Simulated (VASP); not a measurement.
# LiTaSe2 (P-3m1) in VASP: notebook

One crystal, LiTaSe2, is run at these levels: PBEsol; tasks: single point.

Everything below comes from runs of VASP 6.6.1. Logs are shortened: lines on timing, memory, paths and dates and some standing lists are left out, and cuts for length are marked.

### Step 1. The crystal as given

Symmetry: P-3m1, No. 164, trigonal system. The conventional cell has a = 3.188 Å, b = 3.188 Å, c = 6.043 Å, α = 90.00°, β = 90.00°, γ = 120.00°. Li (site symmetry -3m) is surrounded by 6 Se at 2.28 Å. Around Ta (site symmetry -3m) lie 6 Se at 2.49 Å. Se (site symmetry 3m) is surrounded by 3 Li at 2.28 Å and 3 Ta at 2.49 Å.

The cell comes from a database or a generator and needn't be the stable form of this composition.

### Step 2. Single point, PBEsol

The input, INCAR:

```
PREC = Accurate ; ENCUT = 520
EDIFF = 1E-6 ; ISMEAR = 1
SIGMA = 0.1 ; LREAL = False
LASPH = True ; NELM = 100
ALGO = Normal ; ISIF = 2
LWAVE = False ; LCHARG = False
GGA = PS ; NBANDS = 21
```

The input, KPOINTS:

```
Automatic mesh
0
Gamma
  7 7 3
```

The input, POSCAR:

```
LiTaSe2
1.0
    3.1883093711      0.0000000000      0.0000000000
   -1.5941546855      2.7611569105      0.0000000000
    0.0000000000      0.0000000000      6.0433182562
Li Ta Se
1 1 2
Direct
    0.0000000000      0.0000000000      0.5000000000
    0.0000000000      0.0000000000      0.0000000000
    0.3333333333      0.6666666667      0.2773852771
    0.6666666667      0.3333333333      0.7226147229
```

Potentials or basis: VASP PAW PBE potentials, release 64 (Li_sv, Ta_pv, Se).

Run with:

```sh
cat potpaw_PBE.64/Li_sv/POTCAR potpaw_PBE.64/Ta_pv/POTCAR potpaw_PBE.64/Se/POTCAR > POTCAR
mpirun -np 1 vasp_std > vasp.out
```

OUTCAR:

```text
PREC = Accurate
   ENCUT = 520
   EDIFF = 1E-6
   ISMEAR = 1
   LREAL = False
   LASPH = True
   NELM = 100
   ISIF = 2
   GGA = PS

 ion  position               nearest neighbor table
   1  0.000  0.000  0.500-   3 2.28   4 2.28   3 2.28   4 2.28   4 2.28   3 2.28   2 3.02   2 3.02

   2  0.000  0.000  0.000-   3 2.49   4 2.49   3 2.49   4 2.49   4 2.49   3 2.49   1 3.02   1 3.02

   3  0.333  0.667  0.277-   1 2.28   1 2.28   1 2.28   2 2.49   2 2.49   2 2.49
   4  0.667  0.333  0.723-   1 2.28   1 2.28   1 2.28   2 2.49   2 2.49   2 2.49

  LATTYP: Found a hexagonal cell.
 ALAT       =     3.1883093711
 C/A-ratio  =     1.8954616861

  Lattice vectors:

 A1 = (   3.1883093711,   0.0000000000,   0.0000000000)
 A2 = (  -1.5941546855,   2.7611569105,   0.0000000000)
 A3 = (   0.0000000000,   0.0000000000,   6.0433182562)

Analysis of symmetry for initial positions (statically):
=====================================================================
 Subroutine PRICEL returns:
 Original cell was already a primitive cell.

 Routine SETGRP: Setting up the symmetry group for a
 hexagonal supercell.

 Subroutine GETGRP returns: Found 12 space group operations
 (whereof 12 operations were pure point group operations)
 out of a pool of 24 trial point group operations.

The static configuration has the point symmetry D_3d.

Analysis of symmetry for dynamics (positions and initial velocities):
=====================================================================
 Subroutine PRICEL returns:
 Original cell was already a primitive cell.

 Routine SETGRP: Setting up the symmetry group for a
 hexagonal supercell.

 Subroutine GETGRP returns: Found 12 space group operations
 (whereof 12 operations were pure point group operations)
 out of a pool of 24 trial point group operations.

The dynamic configuration has the point symmetry D_3d.

 Subroutine INISYM returns: Found 12 space group operations
 (whereof 12 operations are pure point group operations),
 and found     1 'primitive' translations

----------------------------------------------------------------------------------------

                                     Primitive cell

  volume of cell :      53.2019

  direct lattice vectors                    reciprocal lattice vectors
     3.188309371  0.000000000  0.000000000     0.313645849  0.181083515  0.000000000
    -1.594154685  2.761156911  0.000000000     0.000000000  0.362167031  0.000000000
     0.000000000  0.000000000  6.043318256     0.000000000  0.000000000  0.165472007

  length of vectors
     3.188309371  3.188309371  6.043318256     0.362167031  0.362167031  0.165472007

  position of ions in fractional coordinates (direct lattice)
     0.000000000  0.000000000  0.500000000
     0.000000000  0.000000000  0.000000000
     0.333333333  0.666666667  0.277385277
     0.666666667  0.333333333  0.722614723

  ion indices of the primitive-cell ions
   primitive index   ion index
                 1           1
                 2           2
                 3           3
                 4           4

----------------------------------------------------------------------------------------

 KPOINTS: Automatic mesh

Automatic generation of k-mesh.
 Grid dimensions read from file:
 generate k-points for:    7    7    3

 Generating k-lattice:

  Cartesian coordinates                     Fractional coordinates (reciprocal lattice)
     0.044806550  0.025869074  0.000000000     0.142857143  0.000000000  0.000000000
     0.000000000  0.051738147  0.000000000     0.000000000  0.142857143  0.000000000
     0.000000000  0.000000000  0.055157336     0.000000000  0.000000000  0.333333333

  Length of vectors
     0.051738147  0.051738147  0.055157336

  Shift w.r.t. Gamma in fractional coordinates (k-lattice)
     0.000000000  0.000000000  0.000000000

 Subroutine IBZKPT returns following result:
 ===========================================

 Found     20 irreducible k-points:

 Following reciprocal coordinates:
            Coordinates               Weight
  0.000000  0.000000  0.000000      1.000000
  0.142857  0.000000  0.000000      6.000000
  0.285714  0.000000  0.000000      6.000000
  0.428571 -0.000000  0.000000      6.000000
  0.142857  0.142857  0.000000      6.000000
  0.285714  0.142857  0.000000     12.000000
[... 12 lines left out ...]
  0.428571  0.142857  0.333333     12.000000
  0.285714  0.285714  0.333333     12.000000
   k-points           NKPTS =     20   k-points in BZ     NKDIM =     20   number of bands    NBANDS=     21
   number of dos      NEDOS =    301   number of ions     NIONS =      4
   total plane-waves  NPLWV =  27648
   dimension x,y,z NGX =    24 NGY =   24 NGZ =   48
   dimension x,y,z NGXF=    48 NGYF=   48 NGZF=   96
   ions per type =               1   1   2
   NGX,Y,Z   is equivalent  to a cutoff of  12.51, 12.51, 13.20 a.u.
   NGXF,Y,Z  is equivalent  to a cutoff of  25.03, 25.03, 26.41 a.u.
 SYSTEM =  unknown system
   PREC   = accura    normal or accurate (medium, high low for compatibility)
   ISTART =      0    job   : 0-new  1-cont  2-samecut
   ICHARG =      2    charge: 1-file 2-atom 10-const
   ISPIN  =      1    spin polarized calculation?
   LNONCOLLINEAR =      F non collinear calculations
   LSORBIT =      F    spin-orbit coupling
   LASPH  =      T    aspherical Exc in radial PAW
   ENCUT  =  520.0 eV  38.22 Ry    6.18 a.u.   5.93  5.93 11.24*2*pi/ulx,y,z
   NELM   =    100;   NELMIN=  2; NELMDL= -5     # of ELM steps
   EDIFF  = 0.1E-05   stopping-criterion for ELM
   LREAL  =      F    real-space projection
   EDIFFG = 0.1E-04   stopping-criterion for IOM
   NSW    =      0    number of steps for IOM
   IBRION =     -1    ionic relax: 0-MD 1-quasi-New 2-CG
   NFREE  =      0    steps in history (QN), initial steepest desc. (CG)
   ISIF   =      2    stress and relaxation
   ISYM   =      2    0-nonsym 1-usesym 2-fastsym
   POTIM  = 0.5000    time-step for ionic-motion
   TEBEG  =    0.0;   TEEND  =   0.0 temperature during run
   PSTRESS=    0.0 pullay stress
   NELECT =      26.0000    total number of electrons
   NUPDOWN=      -1.0000    fix difference up-down
   EMIN   =  10.00;   EMAX   =-10.00  energy-range for DOS
   EFERMI =   0.00;   METHOD = LEGACY
   ISMEAR =     1;   SIGMA  =   0.10  broadening in eV -4-tet -1-fermi 0-gaus
   EFERMI_NEDOS =   21; number of points for ismear=-14 and -15
   IALGO  =     38    algorithm
   IMIX   =      4    mixing-type and parameters
     AMIX     =   0.40;   BMIX     =  1.00
     AMIX_MAG =   1.60;   BMIX_MAG =  1.00
  volume/ion in A,a.u.               =      13.30        89.76
  Fermi-wavevector in a.u.,A,eV,Ry     =   1.289507  2.436814 22.624143  1.662828
  Thomas-Fermi vector in A             =   2.421395
   LORBIT       =      0    0 simple, 1 ext, 2 COOP (PROOUT), +10 PAW based schemes
   GGA     = PS    functional components
   LHFCALC =     F    Hartree Fock is set to
   AEXX    =    0.0000 exact exchange contribution
   IVDW    =     0    specifies the selected vdW correction
   LEPSILON=     F    determine dielectric tensor
   LRPA    =     F    only Hartree local field effects (RPA)
 non-spin polarized calculation
 Methfessel and Paxton  Order N= 1 SIGMA  =   0.10
  energy-cutoff  :      520.00
  volume of cell :       53.20
 maximum number of plane-waves:      1449
   NGX = 11   NGY = 11   NGZ = 23

 number of electron      26.0000011 magnetization

 Free energy of the ion-electron system (eV)
  ---------------------------------------------------
  ext. energy  EPLUGINS =         0.00000000
  ---------------------------------------------------
  free energy    TOTEN  =       -24.11447032 eV

  energy without entropy =      -24.11566428  energy(sigma->0) =      -24.11486830

 E-fermi :   8.6951     XC(G=0): -12.0981

 val. band max:        8.6688325280   @ k =   0.0000   0.0000   0.0000
 cond. band min:       8.7466428273   @ k =   0.1429   0.0000   0.0000
 fundamental gap:      0.0778102993
 Fermi energy:         8.6950964061

 k-point     1 :       0.0000    0.0000    0.0000
  band No.  band energies     occupation
      1     -37.4181      2.00000
      2     -26.5232      2.00000
      3     -26.1868      2.00000
      4     -26.1868      2.00000
      5      -8.4012      2.00000
      6      -6.4237      2.00000
[... 13 lines left out ...]
     20      15.5862      0.00000
     21      15.5863      0.00000

 k-point     2 :       0.1429    0.0000    0.0000
  band No.  band energies     occupation
      1     -37.4152      2.00000
      2     -26.5020      2.00000
      3     -26.2842      2.00000
      4     -26.2085      2.00000
      5      -8.0546      2.00000
      6      -6.2852      2.00000
[... 13 lines left out ...]
     20      16.5318      0.00000
     21      16.8600      0.00000

 k-point     3 :       0.2857    0.0000    0.0000
  band No.  band energies     occupation
      1     -37.4087      2.00000
      2     -26.4979      2.00000
      3     -26.4525      2.00000
      4     -26.2568      2.00000
      5      -7.1366      2.00000
      6      -5.9436      2.00000
[... 13 lines left out ...]
     20      16.8599      0.00000
     21      17.5181      0.00000

 k-point     4 :       0.4286   -0.0000    0.0000
  band No.  band energies     occupation
      1     -37.4035      2.00000
      2     -26.6614      2.00000
      3     -26.4144      2.00000
      4     -26.2952      2.00000
      5      -6.0941      2.00000
      6      -5.6661      2.00000
[... 13 lines left out ...]
     20      15.9814      0.00000
     21      16.2710      0.00000

 k-point     5 :       0.1429    0.1429    0.0000
  band No.  band energies     occupation
      1     -37.4105      2.00000
      2     -26.4674      2.00000
      3     -26.4248      2.00000
      4     -26.2575      2.00000
      5      -7.4186      2.00000
      6      -6.0405      2.00000
[... 13 lines left out ...]
     20      16.3604      0.00000
     21      16.7154      0.00000

 k-point     6 :       0.2857    0.1429    0.0000
  band No.  band energies     occupation
      1     -37.4046      2.00000
      2     -26.5849      2.00000
      3     -26.4238      2.00000
      4     -26.3287      2.00000
      5      -6.3974      2.00000
      6      -5.6963      2.00000
[... 13 lines left out ...]
     20      16.1055      0.00000
     21      17.1915      0.00000

 k-point     7 :       0.4286    0.1429    0.0000
  band No.  band energies     occupation
      1     -37.4020      2.00000
      2     -26.6535      2.00000
      3     -26.4039      2.00000
      4     -26.3615      2.00000
      5      -5.7120      2.00000
      6      -5.5921      2.00000
[... 13 lines left out ...]
     20      16.6135      0.00000
     21      16.7712      0.00000
[... 195 lines left out ...]
      1     -37.4106      2.00000
      2     -26.4671      2.00000
      3     -26.4247      2.00000
      4     -26.2575      2.00000
      5      -7.1372      2.00000
      6      -6.4539      2.00000
[... 13 lines left out ...]
     20      16.2356      0.00000
     21      17.1879      0.00000

 k-point    17 :       0.2857    0.1429    0.3333
  band No.  band energies     occupation
      1     -37.4047      2.00000
      2     -26.5848      2.00000
      3     -26.4234      2.00000
      4     -26.3287      2.00000
      5      -6.2696      2.00000
      6      -5.8647      2.00000
[... 13 lines left out ...]
     20      15.8880      0.00000
     21      16.7476      0.00000

 k-point    18 :      -0.1429    0.4286    0.3333
  band No.  band energies     occupation
      1     -37.4047      2.00000
      2     -26.5848      2.00000
      3     -26.4234      2.00000
      4     -26.3287      2.00000
      5      -6.4547      2.00000
      6      -5.6087      2.00000
[... 13 lines left out ...]
     20      17.0097      0.00000
     21      17.5084      0.00000

 k-point    19 :       0.4286    0.1429    0.3333
  band No.  band energies     occupation
      1     -37.4021      2.00000
      2     -26.6535      2.00000
      3     -26.4035      2.00000
      4     -26.3615      2.00000
      5      -6.0440      2.00000
      6      -5.2000      2.00000
[... 13 lines left out ...]
     20      15.7539      0.00000
     21      16.4364      0.00000

 k-point    20 :       0.2857    0.2857    0.3333
  band No.  band energies     occupation
      1     -37.4015      2.00000
      2     -26.5862      2.00000
      3     -26.4570      2.00000
      4     -26.3988      2.00000
      5      -5.7518      2.00000
      6      -5.3547      2.00000
[... 13 lines left out ...]
     20      16.9403      0.00000
     21      17.6354      0.00000

------------------------ aborting loop because EDIFF is reached ----------------------------------------

  FORCE on cell =-STRESS in cart. coord.  units (eV):
  Direction    XX          YY          ZZ          XY          YZ          ZX
  --------------------------------------------------------------------------------------
  -------------------------------------------------------------------------------------
  Total       13.5980364     13.5980364     13.5893562      0.0000000      0.0000000      0.0000000
  in kB      409.5055321    409.5055321    409.2441269      0.0000000      0.0000000      0.0000000
  external PRESSURE =     409.4183970 kB  Pullay stress =       0.0000000 kB

 VOLUME and BASIS-vectors are now :
 -----------------------------------------------------------------------------
  energy-cutoff  :      520.00
  volume of cell :       53.20
      direct lattice vectors                 reciprocal lattice vectors
     3.188309371  0.000000000  0.000000000     0.313645849  0.181083515  0.000000000
    -1.594154685  2.761156911  0.000000000     0.000000000  0.362167031  0.000000000
     0.000000000  0.000000000  6.043318256     0.000000000  0.000000000  0.165472007

 POSITION                                       TOTAL-FORCE (eV/Angst)
 -----------------------------------------------------------------------------------
      0.00000      0.00000      3.02166         0.000000      0.000000      0.000000
      0.00000      0.00000      0.00000         0.000000      0.000000      0.000000
     -0.00000      1.84077      1.67633         0.000000     -0.000000      0.017260
      1.59415      0.92039      4.36699        -0.000000      0.000000     -0.017260
 -----------------------------------------------------------------------------------
    total drift:                                0.000000      0.000000      0.000000

  FREE ENERGIE OF THE ION-ELECTRON SYSTEM (eV)
  ---------------------------------------------------
  free  energy   TOTEN  =       -24.1144703158 eV

  energy  without entropy=      -24.1156642829  energy(sigma->0) =      -24.11486830
```

Wall time 12 s (1 thread of Intel Xeon Platinum 8488C (Sapphire Rapids), shared host); peak memory 0.17 GiB.

Results:

```yaml
Free_energy: -24.1145 eV
Largest_force: 0.017 eV/Å
Band_gap_on_the_k_mesh: none (metal or under the smearing width)
```

Forces in eV/Å, atoms in the order of the input:
```
Li   0.000  0.000  0.000
Ta   0.000  0.000  0.000
Se   0.000  0.000  0.017
Se   0.000  0.000 -0.017
```

Levels at points of the mesh, in eV from the Fermi level:
```tsv
k point	band 9	band 10	band 11	band 12	band 13	band 14	band 15	band 16	band 17	band 18
(0.00, 0.00, 0.00)	-3.54	-2.33	-2.13	-0.38	-0.38	-0.03	-0.03	3.11	3.11	4.69
```

Caveat: the cutoff is under 1.25 times the usual one of these potentials, so pressure, stress and relaxed cells hold a basis-set (Pulay) error; the pressure on the cell as given is tens of GPa; the PAW data sets were made with another functional, which shifts forces and pressure a little. Spin-orbit coupling is left out, which matters for the levels of Ta.

### Step 3. Single point, PBEsol

This run uses another cell than the first one, of 13.93 Å³/atom, 1.047 times its volume.

The input, INCAR:

```
  PREC = Accurate
  ENCUT = 520
  EDIFF = 1E-7
  ISMEAR = 1
  SIGMA = 0.1
  LREAL = F
  LASPH = T
  NELM = 80
  ALGO = Normal
  ISIF = 2
  LWAVE = F
  LCHARG = F
  GGA = PS
  NBANDS = 21
```

The input, KPOINTS:

```
regular mesh
0
Gamma
  7 7 3
```

The input, POSCAR:

```
LiTaSe2
1.0
    3.2348349833      0.0000000000      0.0000000000
   -1.6174174917      2.8014492726      0.0000000000
    0.0000000000      0.0000000000      6.1486701136
Li Ta Se
1 1 2
Direct
    0.0000000000      0.0000000000      0.5000000000
    0.0000000000      0.0000000000      0.0000000000
    0.3333333333      0.6666666667      0.2732108788
    0.6666666667      0.3333333333      0.7267891212
```

Potentials or basis: VASP PAW PBE potentials, release 64 (Li_sv, Ta_pv, Se).

Run with:

```sh
cat potpaw_PBE.64/Li_sv/POTCAR potpaw_PBE.64/Ta_pv/POTCAR potpaw_PBE.64/Se/POTCAR > POTCAR
mpirun -np 1 vasp_std > vasp.out
```

Run time: 14 s. Hardware: 1 thread of Intel Xeon Platinum 8488C (Sapphire Rapids), shared host; peak memory 0.18 GiB.

The run converged. Its results:

* Free energy: -24.6756 eV
* Largest force: 0.018 eV/Å
* Band gap on the k mesh: none (metal or under the smearing width)

Forces on the atoms (eV/Å):
```
Li   0.000  0.000  0.000
Ta   0.000  0.000  0.000
Se   0.000  0.000  0.018
Se   0.000  0.000 -0.018
```

Levels at points of the mesh, in eV from the Fermi level:
```
           k point  band 9  band 10  band 11  band 12  band 13  band 14  band 15  band 16  band 17  band 18
(0.00, 0.00, 0.00)   -3.53    -2.44    -1.96    -0.49    -0.49    -0.05    -0.05     3.07     3.07     4.58
```

Caveat: the cutoff is under 1.25 times the usual one of these potentials, so pressure, stress and relaxed cells hold a basis-set (Pulay) error; the pressure on the cell as given is tens of GPa; the PAW data sets were made with another functional, which shifts forces and pressure a little.

(Part 1 of 2 ends here.)
